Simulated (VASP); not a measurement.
# SrMg (Pm-3m) in VASP: notebook

The runs below take SrMg through single point, with r2SCAN.

Program: VASP 6.6.1. These are calculated values, not measurements. Logs are shortened: lines on timing, memory, paths and dates and some standing lists are left out, and cuts for length are marked.

### 1 The cell of the first run

The structure is cubic, space group Pm-3m (No. 221). The conventional cell has a = 3.900 Å, b = 3.900 Å, c = 3.900 Å, α = 90.00°, β = 90.00°, γ = 90.00°. Within 4.4 Å of Sr (site symmetry m-3m) lie 8 Mg at 3.38 Å and 6 Sr at 3.90 Å. Within 4.4 Å of Mg (site symmetry m-3m) lie 8 Sr at 3.38 Å and 6 Mg at 3.90 Å.

### 2 Single point, r2SCAN

POSCAR

```
SrMg
1.0
    3.9000000000      0.0000000000      0.0000000000
    0.0000000000      3.9000000000      0.0000000000
    0.0000000000      0.0000000000      3.9000000000
Sr Mg
1 1
Direct
    0.5000000000      0.5000000000      0.5000000000
    0.0000000000      0.0000000000      0.0000000000
```

INCAR.step1

```
  PREC = Accurate
  ENCUT = 520
  ISMEAR = 0
  SIGMA = 0.1
  LREAL = F
  LASPH = T
  NELM = 100
  NBANDS = 13
  GGA = PE
  ALGO = Normal
  EDIFF = 1E-4
  LWAVE = T
  LCHARG = F
```

INCAR.step2

```
  PREC = Accurate
  ENCUT = 520
  EDIFF = 1E-6
  ISMEAR = 0
  SIGMA = 0.1
  LREAL = F
  LASPH = T
  NELM = 100
  ALGO = Normal
  ISIF = 2
  LWAVE = F
  LCHARG = F
  METAGGA = R2SCAN
  LMIXTAU = T
  NBANDS = 13
  ISTART = 1
```

KPOINTS

```
regular mesh
0
Gamma
  14 14 14
```

Potentials or basis: VASP PAW PBE potentials, release 64 (Sr_sv, Mg).

On the command line:

```bash
cat potpaw_PBE.64/Sr_sv/POTCAR potpaw_PBE.64/Mg/POTCAR > POTCAR
cp INCAR.step1 INCAR
mpirun -np 1 vasp_std > vasp.out
cp INCAR.step2 INCAR
mpirun -np 1 vasp_std > vasp.out
```

OUTCAR:

```text
PREC = Accurate
   ENCUT = 520
   EDIFF = 1E-6
   ISMEAR = 0
   LREAL = F
   LASPH = T
   NELM = 100
   ISIF = 2
   METAGGA = R2SCAN
   ISTART = 1

 ion  position               nearest neighbor table
   1  0.500  0.500  0.500-   2 3.38   2 3.38   2 3.38   2 3.38   2 3.38   2 3.38   2 3.38   2 3.38

   2  0.000  0.000  0.000-   1 3.38   1 3.38   1 3.38   1 3.38   1 3.38   1 3.38   1 3.38   1 3.38

  LATTYP: Found a simple cubic cell.
 ALAT       =     3.9000000000

  Lattice vectors:

 A1 = (   3.9000000000,   0.0000000000,   0.0000000000)
 A2 = (   0.0000000000,   3.9000000000,   0.0000000000)
 A3 = (   0.0000000000,   0.0000000000,   3.9000000000)

Analysis of symmetry for initial positions (statically):
=====================================================================
 Subroutine PRICEL returns:
 Original cell was already a primitive cell.

 Routine SETGRP: Setting up the symmetry group for a
 simple cubic supercell.

 Subroutine GETGRP returns: Found 48 space group operations
 (whereof 48 operations were pure point group operations)
 out of a pool of 48 trial point group operations.

The static configuration has the point symmetry O_h .

Analysis of symmetry for dynamics (positions and initial velocities):
=====================================================================
 Subroutine PRICEL returns:
 Original cell was already a primitive cell.

 Routine SETGRP: Setting up the symmetry group for a
 simple cubic supercell.

 Subroutine GETGRP returns: Found 48 space group operations
 (whereof 48 operations were pure point group operations)
 out of a pool of 48 trial point group operations.

The dynamic configuration has the point symmetry O_h .

 Subroutine INISYM returns: Found 48 space group operations
 (whereof 48 operations are pure point group operations),
 and found     1 'primitive' translations

----------------------------------------------------------------------------------------

                                     Primitive cell

  volume of cell :      59.3190

  direct lattice vectors                    reciprocal lattice vectors
     3.900000000  0.000000000  0.000000000     0.256410256  0.000000000  0.000000000
     0.000000000  3.900000000  0.000000000     0.000000000  0.256410256  0.000000000
     0.000000000  0.000000000  3.900000000     0.000000000  0.000000000  0.256410256

  length of vectors
     3.900000000  3.900000000  3.900000000     0.256410256  0.256410256  0.256410256

  position of ions in fractional coordinates (direct lattice)
     0.500000000  0.500000000  0.500000000
[... 89 lines left out ...]
   NELECT =      12.0000    total number of electrons
   NUPDOWN=      -1.0000    fix difference up-down
   EMIN   =  10.00;   EMAX   =-10.00  energy-range for DOS
   EFERMI =   0.00;   METHOD = LEGACY
   ISMEAR =     0;   SIGMA  =   0.10  broadening in eV -4-tet -1-fermi 0-gaus
   EFERMI_NEDOS =   21; number of points for ismear=-14 and -15
   IALGO  =     38    algorithm
   IMIX   =      4    mixing-type and parameters
     AMIX     =   0.40;   BMIX     =  1.00
     AMIX_MAG =   1.60;   BMIX_MAG =  1.00
  volume/ion in A,a.u.               =      29.66       200.15
  Fermi-wavevector in a.u.,A,eV,Ry     =   0.961031  1.816085 12.566071  0.923580
  Thomas-Fermi vector in A             =   2.090367
   LORBIT       =      0    0 simple, 1 ext, 2 COOP (PROOUT), +10 PAW based schemes
   METAGGA = R2SCAN    functional components
   LHFCALC =     F    Hartree Fock is set to
   AEXX    =    0.0000 exact exchange contribution
   IVDW    =     0    specifies the selected vdW correction
   LEPSILON=     F    determine dielectric tensor
   LRPA    =     F    only Hartree local field effects (RPA)
 non-spin polarized calculation
 Gauss-broadening in eV      SIGMA  =   0.10
  energy-cutoff  :      520.00
  volume of cell :       59.32
 maximum number of plane-waves:      1628
 NGX is ok and might be reduce to    30
   NGX = 15   NGY = 15   NGZ = 15

 number of electron      12.0000000 magnetization

 Free energy of the ion-electron system (eV)
  ---------------------------------------------------
  ext. energy  EPLUGINS =         0.00000000
  ---------------------------------------------------
  free energy    TOTEN  =       -19.09377274 eV

  energy without entropy =      -19.08717721  energy(sigma->0) =      -19.09047498

 E-fermi :   2.7641     XC(G=0):  -9.1400

 val. band max:        2.7560518578   @ k =   0.5000   0.4286   0.1429
 cond. band min:       2.7713539716   @ k =   0.4286   0.2857   0.2857
 fundamental gap:      0.0153021138
 Fermi energy:         2.7640709992

 k-point     1 :       0.0000    0.0000    0.0000
  band No.  band energies     occupation
      1     -34.1331      2.00000
      2     -15.4696      2.00000
      3     -15.4696      2.00000
      4     -15.4696      2.00000
      5      -2.7283      2.00000
      6       3.6285      0.00000
      7       3.6285      0.00000
      8       7.5117      0.00000
      9       7.5117      0.00000
     10       7.5117      0.00000
     11       8.3866      0.00000
     12       8.3866      0.00000
     13       8.3866      0.00000
[... 354 lines left out ...]
  band No.  band energies     occupation
      1     -34.1117      2.00000
      2     -15.6995      2.00000
      3     -15.5590      2.00000
      4     -15.4352      2.00000
      5      -0.7433      2.00000
      6       1.9345      2.00000
      7       3.7356      0.00000
      8       5.2425      0.00000
      9       5.9291      0.00000
     10       7.3810      0.00000
     11       8.9058      0.00000
     12       9.1804      0.00000
     13      10.8685      0.00000

 [... further k-points ...]

------------------------ aborting loop because EDIFF is reached ----------------------------------------

  FORCE on cell =-STRESS in cart. coord.  units (eV):
  Direction    XX          YY          ZZ          XY          YZ          ZX
  --------------------------------------------------------------------------------------
  -------------------------------------------------------------------------------------
  Total        2.4644946      2.4644946      2.4644946     -0.0000000      0.0000000     -0.0000000
  in kB       66.5647999     66.5647999     66.5647999     -0.0000000      0.0000000     -0.0000000
  external PRESSURE =      66.5647999 kB  Pullay stress =       0.0000000 kB

 VOLUME and BASIS-vectors are now :
 -----------------------------------------------------------------------------
  energy-cutoff  :      520.00
  volume of cell :       59.32
      direct lattice vectors                 reciprocal lattice vectors
     3.900000000  0.000000000  0.000000000     0.256410256  0.000000000  0.000000000
     0.000000000  3.900000000  0.000000000     0.000000000  0.256410256  0.000000000
     0.000000000  0.000000000  3.900000000     0.000000000  0.000000000  0.256410256

 POSITION                                       TOTAL-FORCE (eV/Angst)
 -----------------------------------------------------------------------------------
      1.95000      1.95000      1.95000         0.000000      0.000000      0.000000
      0.00000      0.00000      0.00000         0.000000      0.000000      0.000000
 -----------------------------------------------------------------------------------
    total drift:                                0.000000      0.000000      0.000000

  FREE ENERGIE OF THE ION-ELECTRON SYSTEM (eV)
  ---------------------------------------------------
  free  energy   TOTEN  =       -19.0937727409 eV

  energy  without entropy=      -19.0871772123  energy(sigma->0) =      -19.09047498
```

Run time: 1.7 min. Hardware: 1 thread of Intel Xeon 6975P-C (Granite Rapids), shared host; peak memory 0.25 GiB.

Results:

```
Free energy            : -19.0938 eV
Pressure               : 6.7 GPa
Band gap on the k mesh : zero (bands 6 and 7 overlap by 1.73 eV)
```

Caveat: the cell stands under pressure; the PAW data sets were made with another functional, which shifts forces and pressure a little.

### 3 Single point, r2SCAN

POSCAR is that of step 2.

INCAR.step1

```
ALGO = Normal
EDIFF = 1E-4
ENCUT = 520
GGA = PE
ISMEAR = 0
LASPH = T
LCHARG = F
LREAL = F
LWAVE = T
NBANDS = 13
NELM = 80
PREC = Accurate
SIGMA = 0.1
```

INCAR.step2

```
ALGO = Normal
EDIFF = 1E-7
ENCUT = 520
ISIF = 2
ISMEAR = 0
ISTART = 1
LASPH = T
LCHARG = F
LMIXTAU = T
LREAL = F
LWAVE = F
METAGGA = R2SCAN
NBANDS = 13
NELM = 80
PREC = Accurate
SIGMA = 0.1
```

KPOINTS

```
k-points
0
Gamma
  16 16 16
```

Potentials or basis: VASP PAW PBE potentials, release 64 (Sr_sv, Mg).

On the command line:

```bash
cat potpaw_PBE.64/Sr_sv/POTCAR potpaw_PBE.64/Mg/POTCAR > POTCAR
cp INCAR.step1 INCAR
mpirun -np 1 vasp_std > vasp.out
cp INCAR.step2 INCAR
mpirun -np 1 vasp_std > vasp.out
```

Wall time 2.8 min (1 thread of Intel Xeon 6975P-C (Granite Rapids), shared host); peak memory 0.28 GiB.

Results (log left out):

```yaml
Free_energy: -19.0927 eV
Pressure: 6.6 GPa
Band_gap_on_the_k_mesh: zero (bands 6 and 7 overlap by 1.73 eV)
```

Levels at points of the mesh, in eV from the Fermi level:
```csv
k point,band 4,band 5,band 6,band 7,band 8,band 9
"(0.00, 0.00, 0.00)",-18.25,-5.50,0.85,0.85,4.73,4.73
"(0.50, 0.00, 0.00)",-18.22,-2.80,-2.51,2.03,2.65,2.65
"(0.50, 0.50, 0.00)",-18.19,-2.48,0.12,0.12,0.68,3.63
"(0.50, 0.50, 0.50)",-18.45,-0.88,-0.88,-0.88,1.50,4.17
```

Caveat: the cell stands under pressure; the PAW data sets were made with another functional, which shifts forces and pressure a little.

### 4 Single point, r2SCAN

POSCAR is that of step 3.

INCAR.step1

```
SYSTEM = SrMg
  PREC = Accurate
  ENCUT = 520
  ISMEAR = 0
  SIGMA = 0.1
  LREAL = .False.
  LASPH = .True.
  NELM = 60
  NBANDS = 13
  GGA = PE
  ALGO = Normal
  EDIFF = 1E-4
  LWAVE = .True.
  LCHARG = .False.
```

INCAR.step2

```
SYSTEM = SrMg
  PREC = Accurate
  ENCUT = 520
  EDIFF = 1E-6
  ISMEAR = 0
  SIGMA = 0.1
  LREAL = .False.
  LASPH = .True.
  NELM = 60
  ALGO = Normal
  ISIF = 2
  LWAVE = .False.
  LCHARG = .False.
  METAGGA = R2SCAN
  LMIXTAU = .True.
  NBANDS = 13
  ISTART = 1
```

KPOINTS

```
Automatic mesh
0
Gamma
  18 18 18
  0 0 0
```

Potentials or basis: VASP PAW PBE potentials, release 64 (Sr_sv, Mg).

On the command line:

```bash
cat potpaw_PBE.64/Sr_sv/POTCAR potpaw_PBE.64/Mg/POTCAR > POTCAR
cp INCAR.step1 INCAR
mpirun -np 1 vasp_std > vasp.out
cp INCAR.step2 INCAR
mpirun -np 1 vasp_std > vasp.out
```

OUTCAR:

```text
SYSTEM = SrMg
   PREC = Accurate
   ENCUT = 520
   EDIFF = 1E-6
   ISMEAR = 0
   LREAL = .False.
   LASPH = .True.
   NELM = 60
   ISIF = 2
   METAGGA = R2SCAN
   ISTART = 1

 ion  position               nearest neighbor table
   1  0.500  0.500  0.500-   2 3.38   2 3.38   2 3.38   2 3.38   2 3.38   2 3.38   2 3.38   2 3.38

   2  0.000  0.000  0.000-   1 3.38   1 3.38   1 3.38   1 3.38   1 3.38   1 3.38   1 3.38   1 3.38

  LATTYP: Found a simple cubic cell.
 ALAT       =     3.9000000000

  Lattice vectors:

 A1 = (   3.9000000000,   0.0000000000,   0.0000000000)
 A2 = (   0.0000000000,   3.9000000000,   0.0000000000)
 A3 = (   0.0000000000,   0.0000000000,   3.9000000000)

Analysis of symmetry for initial positions (statically):
=====================================================================
 Subroutine PRICEL returns:
 Original cell was already a primitive cell.

 Routine SETGRP: Setting up the symmetry group for a
 simple cubic supercell.

 Subroutine GETGRP returns: Found 48 space group operations
 (whereof 48 operations were pure point group operations)
 out of a pool of 48 trial point group operations.

The static configuration has the point symmetry O_h .

Analysis of symmetry for dynamics (positions and initial velocities):
=====================================================================
 Subroutine PRICEL returns:
 Original cell was already a primitive cell.

 Routine SETGRP: Setting up the symmetry group for a
 simple cubic supercell.

 Subroutine GETGRP returns: Found 48 space group operations
 (whereof 48 operations were pure point group operations)
 out of a pool of 48 trial point group operations.

The dynamic configuration has the point symmetry O_h .

 Subroutine INISYM returns: Found 48 space group operations
 (whereof 48 operations are pure point group operations),
 and found     1 'primitive' translations

----------------------------------------------------------------------------------------

                                     Primitive cell

[... 120 lines left out ...]
   LRPA    =     F    only Hartree local field effects (RPA)
 non-spin polarized calculation
 Gauss-broadening in eV      SIGMA  =   0.10
  energy-cutoff  :      520.00
  volume of cell :       59.32
 maximum number of plane-waves:      1628
 NGX is ok and might be reduce to    30
   NGX = 15   NGY = 15   NGZ = 15

 number of electron      12.0000000 magnetization

 Free energy of the ion-electron system (eV)
  ---------------------------------------------------
  ext. energy  EPLUGINS =         0.00000000
  ---------------------------------------------------
  free energy    TOTEN  =       -19.09307747 eV

  energy without entropy =      -19.08643972  energy(sigma->0) =      -19.08975859

 E-fermi :   2.7677     XC(G=0):  -9.1398

 val. band max:        2.7595845302   @ k =   0.5000   0.5000   0.1111
 cond. band min:       2.7843716001   @ k =   0.4444   0.4444   0.1111
 fundamental gap:      0.0247870698
 Fermi energy:         2.7677487417

 k-point     1 :       0.0000    0.0000    0.0000
  band No.  band energies     occupation
      1     -34.1338      2.00000
      2     -15.4702      2.00000
      3     -15.4702      2.00000
      4     -15.4702      2.00000
      5      -2.7279      2.00000
      6       3.6290      0.00000
      7       3.6290      0.00000
      8       7.5117      0.00000
      9       7.5117      0.00000
     10       7.5117      0.00000
     11       8.3859      0.00000
     12       8.3859      0.00000
     13       8.3859      0.00000
[... 354 lines left out ...]
  band No.  band energies     occupation
      1     -34.1182      2.00000
      2     -15.6949      2.00000
      3     -15.4830      2.00000
      4     -15.4452      2.00000
      5      -1.2325      2.00000
      6       1.9413      2.00000
      7       4.2458      0.00000
      8       5.4648      0.00000
      9       5.8197      0.00000
     10       8.1278      0.00000
     11       8.4983      0.00000
     12       9.6558      0.00000
     13      10.0287      0.00000

 [... further k-points ...]

------------------------ aborting loop because EDIFF is reached ----------------------------------------

  FORCE on cell =-STRESS in cart. coord.  units (eV):
  Direction    XX          YY          ZZ          XY          YZ          ZX
  --------------------------------------------------------------------------------------
  -------------------------------------------------------------------------------------
  Total        2.4639580      2.4639580      2.4639580      0.0000000     -0.0000000      0.0000000
  in kB       66.5503081     66.5503081     66.5503081      0.0000000     -0.0000000      0.0000000
  external PRESSURE =      66.5503081 kB  Pullay stress =       0.0000000 kB

 VOLUME and BASIS-vectors are now :
 -----------------------------------------------------------------------------
  energy-cutoff  :      520.00
  volume of cell :       59.32
      direct lattice vectors                 reciprocal lattice vectors
     3.900000000  0.000000000  0.000000000     0.256410256  0.000000000  0.000000000
     0.000000000  3.900000000  0.000000000     0.000000000  0.256410256  0.000000000
     0.000000000  0.000000000  3.900000000     0.000000000  0.000000000  0.256410256

 POSITION                                       TOTAL-FORCE (eV/Angst)
 -----------------------------------------------------------------------------------
      1.95000      1.95000      1.95000         0.000000      0.000000      0.000000
      0.00000      0.00000      0.00000         0.000000      0.000000      0.000000
 -----------------------------------------------------------------------------------
    total drift:                                0.000000      0.000000      0.000000

  FREE ENERGIE OF THE ION-ELECTRON SYSTEM (eV)
  ---------------------------------------------------
  free  energy   TOTEN  =       -19.0930774691 eV

  energy  without entropy=      -19.0864397159  energy(sigma->0) =      -19.08975859
```

OUTCAR.step1:

```text
SYSTEM = SrMg
   PREC = Accurate
   ENCUT = 520
   ISMEAR = 0
   LREAL = .False.
   LASPH = .True.
[... 607 lines left out ...]
      1.95000      1.95000      1.95000         0.000000      0.000000      0.000000
      0.00000      0.00000      0.00000         0.000000      0.000000      0.000000
 -----------------------------------------------------------------------------------
    total drift:                                0.000000      0.000000      0.000000

  FREE ENERGIE OF THE ION-ELECTRON SYSTEM (eV)
  ---------------------------------------------------
  free  energy   TOTEN  =        -3.0293380299 eV

  energy  without entropy=       -3.0230772374  energy(sigma->0) =       -3.02620763
```

Run time: 3 min. Hardware: 1 thread of Intel Xeon 6975P-C (Granite Rapids), shared host; peak memory 0.33 GiB.

What came out:

| Property | Result |
| --- | --- |
| Free energy | -19.0931 eV |
| Pressure | 6.7 GPa |
| Band gap on the k mesh | zero (bands 6 and 7 overlap by 1.73 eV) |

Caveat: the cell stands under pressure; the PAW data sets were made with another functional, which shifts forces and pressure a little.

### 5 Overview

```tsv
k mesh	gap on the mesh (eV)	pressure (GPa)
14 × 14 × 14	none	6.7
16 × 16 × 16	none	6.6
18 × 18 × 18	none	6.7
```

Alike in all rows: task single point; level r2SCAN; potentials or basis VASP PAW PBE potentials, release 64 (Sr_sv, Mg); no spin polarisation; cell as given; cutoff (eV) 520; smearing gaussian 0.1 eV.

Caveats: the cell stands under pressure; the PAW data sets were made with another functional, which shifts forces and pressure a little.

Absolute energies hang on the potentials; compare differences alone.
